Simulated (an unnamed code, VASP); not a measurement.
# AlRu in two plane-wave programs, part 2 of 2

Wanted: the spread between two codes on one cell, functional and k mesh. The structure shown is the end of the unnamed-code relaxation below.

VASP 6.6.1 and the unnamed code.

So far: Starting point; the unnamed code: relaxation, PBEsol; VASP: single point, PBEsol, pair 1; Comparison.

**6. VASP: single point, PBEsol, pair 2**

Level of this step: PBEsol; plane waves and PAW (Al, Ru_pv) (VASP).

The same cell, functional, mesh and smearing now go to VASP, with its own data sets.

The input, INCAR:

```
SYSTEM = AlRu
PREC = Accurate
ENCUT = 500
EDIFF = 1E-06
NELM = 120
ISMEAR = 1
SIGMA = 0.2
LREAL = .FALSE.
ALGO = Normal
GGA = PS
NBANDS = 14
LASPH = .TRUE.
LORBIT = 11
LWAVE = .FALSE.
LCHARG = .FALSE.
ISIF = 2
GGA_COMPAT = .FALSE.
KPAR = 2
```

The input, POSCAR:

```
AlRu
1.0
    2.9628643421     -0.0166179584      0.0000000000
   -0.0166179584      2.9628643421      0.0000000000
    0.0000000000      0.0000000000      2.9890302710
Al Ru
1 1
Direct
    0.0000000000      0.0000000000      0.0000000000
    0.5000000000      0.5000000000      0.5000000000
```

The input, KPOINTS:

```
Automatic mesh
0
Gamma
16 16 16
0 0 0
```

PAW data sets: Al and Ru_pv (PBE family, release 64).

Command:

```
$ mpirun -np 2 vasp_std
```

Numbers of over 12 decimals in the logs are rounded to 6 here.

Output:

```text
[banner, memory and clock lines left out]
running    2 mpi-ranks, on    1 nodes
[...]
[... a notice as in an earlier step ...]

 LDA part: xc-table for (Slater+PW92), standard interpolation
 POSCAR, INCAR and KPOINTS ok, starting setup
[...]
entering main loop
       N       E                     dE             d eps       ncg     rms          rms(c)
DAV:   1     0.109660420811E+03    0.10966E+03   -0.92005E+03 19012   0.109E+03
DAV:   2    -0.144784719367E+02   -0.12414E+03   -0.11859E+03 20394   0.313E+02
DAV:   3    -0.162991044287E+02   -0.18206E+01   -0.18104E+01 22482   0.401E+01
DAV:   4    -0.163139663042E+02   -0.14862E-01   -0.14859E-01 23150   0.367E+00
[...]
DAV:  10    -0.155150557241E+02    0.10034E-04   -0.35766E-05 23550   0.692E-02    0.164E-02
DAV:  11    -0.155150538546E+02    0.18696E-05   -0.44715E-06 23646   0.255E-02    0.674E-03
DAV:  12    -0.155150534779E+02    0.37661E-06   -0.89358E-08 16032   0.320E-03
   1 F= -.15515053E+02 E0= -.15514625E+02  d E =-.128445E-02
```

Parts of OUTCAR (step 6):

```text
  Total        0.2728703      0.2728703      0.0182074      0.2525390      0.0000000      0.0000000
  in kB       16.6619839     16.6619839      1.1117777     15.4205166      0.0000000      0.0000000
  external PRESSURE =      11.4785818 kB  Pullay stress =       0.0000000 kB

 POSITION                                       TOTAL-FORCE (eV/Angst)
 -----------------------------------------------------------------------------------
      0.00000      0.00000      0.00000        -0.000000      0.000000      0.000000
      1.47312      1.47312      1.49452         0.000000      0.000000      0.000000
 -----------------------------------------------------------------------------------
    total drift:                                0.000000     -0.000000     -0.000000

  FREE ENERGIE OF THE ION-ELECTRON SYSTEM (eV)
  ---------------------------------------------------
  free  energy   TOTEN  =       -15.5150534779 eV

  energy  without entropy=      -15.5137690319  energy(sigma->0) =      -15.51462533

[... 1 part as in an earlier step ...]

[... 2 further parts left out ...]
[key lines of the parts left out:]
E-fermi :  10.8995
```

The run ends at a pressure of 1.15 GPa.

**7. Side by side**

What differs besides the data sets and the points named for the pairs above, as far as they apply: the data sets hold 19 valence electrons in the unnamed code (on its PAW soft_1 files) and 17 in VASP. Total energies have different zeros and are not compared.

Both answers:

```
      quantity  unnamed  VASP  difference
pressure (GPa)    1.03  1.15       -0.12
```

**8. The unnamed code: relaxation, PBEsol**

This run makes the geometry at which the two programs are then compared. The cell compared in this pair holds 26.13 Å³, against 26.24 Å³ for the pair before.

The structure compared here is the end of the unnamed-code relaxation.

The input, input.yaml:

```yaml
crystal:
  lattice:
    - [2.9479843099, -0.0314979907, 0.0]
    - [-0.0314979907, 2.9479843099, 0.0]
    - [0.0, 0.0, 2.989030271]
  atoms:
    - { symbol: Al, position: [0.0, 0.0, 0.0] }
    - { symbol: Ru, position: [0.5, 0.5, 0.5] }
  conventional_axes: [[1, 1, 0], [-1, 1, 0], [0, 0, 1]]
kpoints:
  mp_grid: { grid: [16, 16, 16] }
hamiltonian:
  xc: pbesol
  pseudopotentials: { kind: paw, paw: { folder: soft_1 }, xc_functional: pbe }
scf:
  occupations: { method: methfessel_paxton, width: 0.2 }
output:
  forces: true
  stress: true
  eigenvalues: true
relax:
  adjacent_minimum: "off"
  f_tol: 0.001
  max_steps: 60
  cell: { stress_tol: 0.01, fix: [a, angles] }
```

Command:

```
$ dft run input.yaml --threads 4 --pin off --max-ram 10240MiB --backend cpu --events-out ev --progress --plain --runs-dir out
```

Output:

```text
[...]
Crystal: 2 atoms, lattice volume = 25.974 Å³
Basis set: ecut = 420 eV, 485 PW (Γ), exchange–correlation on 40×40×40 points (8 copies of the dense FFT grid, shifted against one another)
Bands: 14, of which v1, the nominal top of the filled ones, is band 10 counted from 1 (9 counted from 0)
Symmetry: 8 space group operations
[...]
k-points: 657 of 4096
[...]
k-point 656: bands = [... 6 lower, 11.6453, 17.9773, 18.1133, 19.0890, 20.3665, 20.4657, 20.7487, 24.9326]
--- Relaxed structure (3 steps of the walk, 3 accepted, 1 SCFs on fresh bases) ---
[...]
cell:  # Å, volume = 26.1261 Å³
    - [2.949857, -0.033370, 0.0]
    - [-0.033370, 2.949857, 0.0]
    - [0.0, 0.0, 3.002811]
  atoms:
    - { symbol: Al, position: [0, 0, 0.0] }
    - { symbol: Ru, position: [0.5, 0.5, 0.5] }
[key lines of the parts left out:]
SCF converged after 5 iterations
Free energy (F): -6342.339284 eV
Fermi energy:    16.375788 eV
P = ⅓ Tr σ = 2.0853 GPa (20.853 kbar)
```

The job ended after 9.1 s (4 threads of Intel Xeon Platinum 8488C (Sapphire Rapids), shared host; peak memory 0.59 GiB).

**9. VASP: single point, PBEsol, pair 3**

The same cell, functional, mesh and smearing now go to VASP, with its own data sets.

INCAR is that of step 6.

The input, POSCAR:

```
AlRu
1.0
    2.9498565421     -0.0333702229      0.0000000000
   -0.0333702229      2.9498565421      0.0000000000
    0.0000000000      0.0000000000      3.0028112254
Al Ru
1 1
Direct
    0.0000000000      0.0000000000      0.0000000000
    0.5000000000      0.5000000000      0.5000000000
```

KPOINTS is that of step 6.

Command:

```
$ mpirun -np 2 vasp_std
```

Output:

```text
[... set-up lines as in an earlier step ...]
 entering main loop
       N       E                     dE             d eps       ncg     rms          rms(c)
DAV:   1     0.111155380086E+03    0.11116E+03   -0.92287E+03 18948   0.110E+03
DAV:   2    -0.144546361010E+02   -0.12561E+03   -0.12000E+03 20322   0.315E+02
DAV:   3    -0.162909030614E+02   -0.18363E+01   -0.18250E+01 22536   0.403E+01
DAV:   4    -0.163058818990E+02   -0.14979E-01   -0.14976E-01 23122   0.368E+00
[...]
DAV:  10    -0.155071756975E+02    0.96925E-05   -0.36511E-05 23242   0.693E-02    0.168E-02
DAV:  11    -0.155071737284E+02    0.19691E-05   -0.49152E-06 23712   0.266E-02    0.749E-03
DAV:  12    -0.155071734343E+02    0.29407E-06   -0.10889E-07 16152   0.365E-03
   1 F= -.15507173E+02 E0= -.15506757E+02  d E =-.124973E-02
```

Hardware: 2 MPI ranks of AMD EPYC 7R43 (Zen 3), shared host.

OUTCAR, selected parts (step 9):

```text
  Total        0.5310226      0.5310226      0.0186258      0.5112256      0.0000000      0.0000000
  in kB       32.5648713     32.5648713      1.1422268     31.3508240      0.0000000      0.0000000
  external PRESSURE =      22.0906564 kB  Pullay stress =       0.0000000 kB

 POSITION                                       TOTAL-FORCE (eV/Angst)
 -----------------------------------------------------------------------------------
      0.00000      0.00000      0.00000         0.000000      0.000000      0.000000
      1.45824      1.45824      1.50141        -0.000000      0.000000      0.000000
 -----------------------------------------------------------------------------------
    total drift:                                0.000000     -0.000000     -0.000000

  FREE ENERGIE OF THE ION-ELECTRON SYSTEM (eV)
  ---------------------------------------------------
  free  energy   TOTEN  =       -15.5071734343 eV

  energy  without entropy=      -15.5059237015  energy(sigma->0) =      -15.50675686

[... 1 part as in an earlier step ...]

[... 2 further parts left out ...]
[key lines of the parts left out:]
E-fermi :  10.9622
```

The run ends at a pressure of 2.21 GPa.

**10. Differences**

What differs besides the data sets and the points named for the pairs above, as far as they apply: the data sets hold 19 valence electrons in the unnamed code (on its PAW soft_1 files) and 17 in VASP. Total energies have different zeros and are not compared.

Compared:

```
      quantity  unnamed  VASP  difference
pressure (GPa)    2.09  2.21       -0.12
```

**11. What came out**

| Quantity | Value |
| --- | --- |
| difference in pressure (single point, PBEsol, pair 1) | -0.13 GPa |
| difference in pressure (single point, PBEsol, pair 2) | -0.12 GPa |
| difference in pressure (single point, PBEsol, pair 3) | -0.12 GPa |

In words: The difference in pressure is -0.13 GPa (single point, PBEsol, pair 1), within the 1 GPa picked in this series as the mark of a large difference. The data sets hold unlike numbers of valence electrons (19 in the unnamed code and 17 in VASP), so part of the differences may come from the potentials. 5 further pairs of this series are not shown here. How closely two codes agree says nothing of how well the functional describes the real material.

[Lines on the potential files, build, host, timing and source positions are cut from VASP's logs without a mark.]

[Logs are printed without paths, hosts, clocks, repeated set-up lines and the standing remarks that a program may print on its own settings, such as how far it seeks lower states.]

[Hosts, paths, dates, database ids (printed as entryN), source tags and the programs' standing remarks are cut or masked in the printed files.]

[VASP runs that did not converge can be left out without a line of their own.]
